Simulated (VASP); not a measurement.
Energy against volume of Al (fcc). All values below come from rev-vdW-DF2, VASP's PBE PAW potentials (set 64) (plane waves; VASP).

| V (Å³/atom) | E (eV/atom) |
|---|---|
| 15.413 | -2.61462 |
| 15.905 | -2.62731 |
| 16.397 | -2.63140 |
| 16.888 | -2.62835 |
| 17.380 | -2.61968 |

Fit a third-order Birch-Murnaghan equation of state.

```yaml
volume_per_atom: 16.42 Å^3/atom
bulk_modulus: 75.6 GPa
pressure_derivative_of_the_bulk_modulus: 6.01
lattice_constant_a: 4.034 Å
```

Measured: bulk modulus 80.8 GPa at 0 K (computed value off by -6.4 %), as given by H. Levämäki et al., Physical Review B (2014), arXiv:1402.3671 [corrected for temperature and zero-point phonon effects]; a 4.018 Å at 0 K (computed value off by +0.4 %), as given by Daniel Mejia-Rodriguez et al., Physical Review B (2018), arXiv:1807.09216 [static lattice: zero-point anharmonic expansion removed].

The crystal is Al in the fcc structure. It was relaxed first. The k-mesh was 15×15×15 with 0.1 eV of smearing. Over so narrow a range of volumes, small k-mesh errors in the energy weigh heavily on the pressure derivative, which comes out higher here than is usual for Al: take it as a rough value, and the bulk modulus as less certain than its digits suggest.
